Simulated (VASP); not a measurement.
# LaFePO: structure and properties in VASP

Aim: relax LaFePO with LDA + U, compute its properties on that cell and hold them against experiment. The steps: full relaxation (LDA + U), second relaxation, density, ELF and potential (LDA + U), band structure (LDA + U), total and projected DOS (LDA + U) and zone-centre phonons (LDA + U). The start is a computed cell from the Materials Project.

Method: LDA, DFT+U (Fe d 4 eV), spin-polarised from a ferromagnetic start; plane waves and PAW (La, Fe, P, O), in VASP 6.6.1.

**What experiment says.**

“Absence of strong magnetic fluctuations in the iron phosphide superconductors LaFePO and Sr2ScO3FeP” (2013, arxiv:1302.5057) reports for LaFePO, tetragonal ZrCuSiAs-type, by powder XRD, Rietveld refinement (polycrystalline, solid-state reaction, 300 K): lattice constant a (a = b) 3.9646 ± 0.0002 Å [sample-to-sample standard deviation 0.0003 Å; XRD temperature not stated in passage …]; lattice constant c 8.5187 ± 0.0005 Å [sample-to-sample standard deviation 0.001 Å; XRD temperature not stated in passage …].

### Step 1. The structure

Before any relaxation, the start is as follows. It takes space group P4/nmm (No. 129, tetragonal). Conventional cell: a = 4.069 Å, b = 4.069 Å, c = 9.085 Å, α = 90.00°, β = 90.00°, γ = 90.00°. Nearest to La lie 4 O at 2.38 Å. Nearest to Fe lie 4 P at 2.53 Å. Nearest to P lie 4 Fe at 2.53 Å. Nearest to O lie 4 La at 2.38 Å. Farther neighbours and most contacts between anions are not listed.

Structure file:

```xyz
8
Lattice="4.0689 0.0000 0.0000 0.0000 4.0689 0.0000 0.0000 0.0000 9.0850" Properties=species:S:1:pos:R:3 pbc="T T T"
La    2.0344    0.0000    1.2278
La    0.0000    2.0344    7.8571
Fe    0.0000    0.0000    4.5425
Fe    2.0344    2.0344    4.5425
P     2.0344    0.0000    6.0484
P     0.0000    2.0344    3.0366
O     0.0000    0.0000    0.0000
O     2.0344    2.0344    0.0000
```

### Step 2. Full relaxation (LDA + U)

Properties are meant for the cell that this level of theory prefers, so cell and atoms are relaxed first (ISIF = 3) until forces and stress are small; EDIFFG sets the threshold. LDA, the lowest rung, knows the local density alone. A Hubbard U penalises fractional filling of the localised shell, which semilocal functionals favour.

Input file INCAR:

```
SYSTEM = LaFePO
PREC = Accurate
ENCUT = 520
EDIFF = 1E-06
NELM = 150
ISMEAR = 0
SIGMA = 0.05
LREAL = .FALSE.
ALGO = Normal
GGA = CA
NBANDS = 46
ISPIN = 2
MAGMOM = 0 0 3 3 0 0 0 0
LDAU = .TRUE.
LDAUTYPE = 2
LDAUL = -1 2 -1 -1
LDAUU = 0 4 0 0
LDAUJ = 0 0 0 0
LDAUPRINT = 1
LASPH = .TRUE.
LMAXMIX = 6
AMIX = 0.2
BMIX = 1E-04
AMIX_MAG = 0.8
BMIX_MAG = 1E-04
LORBIT = 11
LWAVE = .FALSE.
LCHARG = .FALSE.
KPAR = 4
IBRION = 2
NSW = 60
ISIF = 3
EDIFFG = -0.01
```

Input file POSCAR:

```
LaFePO
1.0
    4.0688790000      0.0000000000      0.0000000000
    0.0000000000      4.0688790000      0.0000000000
    0.0000000000      0.0000000000      9.0849810000
La Fe P O
2 2 2 2
Direct
    0.5000000000      0.0000000000      0.1351510000
    0.0000000000      0.5000000000      0.8648490000
    0.0000000000      0.0000000000      0.5000000000
    0.5000000000      0.5000000000      0.5000000000
    0.5000000000      0.0000000000      0.6657530000
    0.0000000000      0.5000000000      0.3342470000
    0.0000000000      0.0000000000      0.0000000000
    0.5000000000      0.5000000000      0.0000000000
```

Input file KPOINTS:

```
Automatic mesh
0
Gamma
6 6 3
0 0 0
```

The projector-augmented-wave data sets are La, Fe, P and O (LDA family, release 64).

Run with:

```console
mpirun -np 4 vasp_std
```

Then come: second relaxation; density, ELF and potential (LDA + U); band structure (LDA + U); total and projected DOS (LDA + U); zone-centre phonons (LDA + U).

Q: Predict the relaxed volume and largest site moment (9×9×4 mesh).

With LDA + U, LaFePO relaxes to 16.73 Å³/atom in space group P4/nmm, comes out as a metal and keeps moments of up to 3.30 μB (9×9×4 mesh). Not obtained: zone-centre phonons (LDA + U), because the run hit its time limit. Band structure (LDA + U), spin up: Of the bands kept, 3 cross the Fermi level on this path.

```
relaxed volume                   : 16.73 Å³/atom
moment of the cell (9×9×4 mesh)  : 7.02 μB
largest site moment (9×9×4 mesh) : 3.30 μB on Fe3
band gap                         : none, a metal
```

Band structure (LDA + U), spin down: Spin down: Of the bands kept, 3 cross the Fermi level on this path. Spin-orbit coupling is left out, and with elements this heavy it would split and shift bands near the Fermi level. The k-sampling is coarse for a metal, so the Fermi level, moments, pressures and the shape of the cell carry errors. Only the typed magnetic starts were tried, so the magnetic ground state may differ and with it the other results. No search among competing phases was made, and a listed structure need not be the one stable at ambient conditions. All values are for a static lattice at zero temperature.

Computed beside measured:

| quantity | measured | LDA, DFT+U |
| --- | --- | --- |
| lattice constant a (Å) | 3.9646 | 3.904 (-1.5 %) |
| lattice constant c (Å) | 8.5187 | 8.780 (+3.1 %) |

Measured values from arxiv:1302.5057 (2013).

**Verdict.** The lattice constant a is off by -1.5 %. The lattice constant c is off by +3.1 %. The magnetic state of these runs (an ordered one) need not be that of the sample, so the match is not graded. Zero-point motion and thermal expansion (measured at up to 300 K) are not in the computed lattice constants.

Wall times in the study that this comes from, which may hold more runs than are used here (VASP, LDA+U, spin-polarised, LaFePO, 8 atoms, cutoff 520 eV), all on 4 MPI ranks of Intel Xeon Platinum 8488C (Sapphire Rapids), shared host:

| run | k-mesh | runs | wall time |
| --- | --- | --- | --- |
| cell relaxation | 6×6×3 | 2 | 4.9 to 12 min each |
| SCF | 6×6×3 | 1 | 3.1 min |
| SCF and bands | 6×6×3 | 1 | 7.6 min |
| SCF and DOS | 9×9×4 | 1 | 5.5 min |

[Lines on the potential files, build, host, timing and source positions are cut from VASP's logs without a mark.]

[Logs are printed without paths, hosts, clocks, repeated set-up lines and the standing remarks that a program may print on its own settings, such as how far it seeks lower states.]

[Hosts, paths, dates, database ids (printed as entryN), source tags and the programs' standing remarks are cut or masked in the printed files.]

[A measured line is paired with the nearest computed mode of its activity, which favours agreement.]

[In band tables of VASP the shares of atoms and orbitals are scaled to a sum of 1 inside the atoms' spheres.]
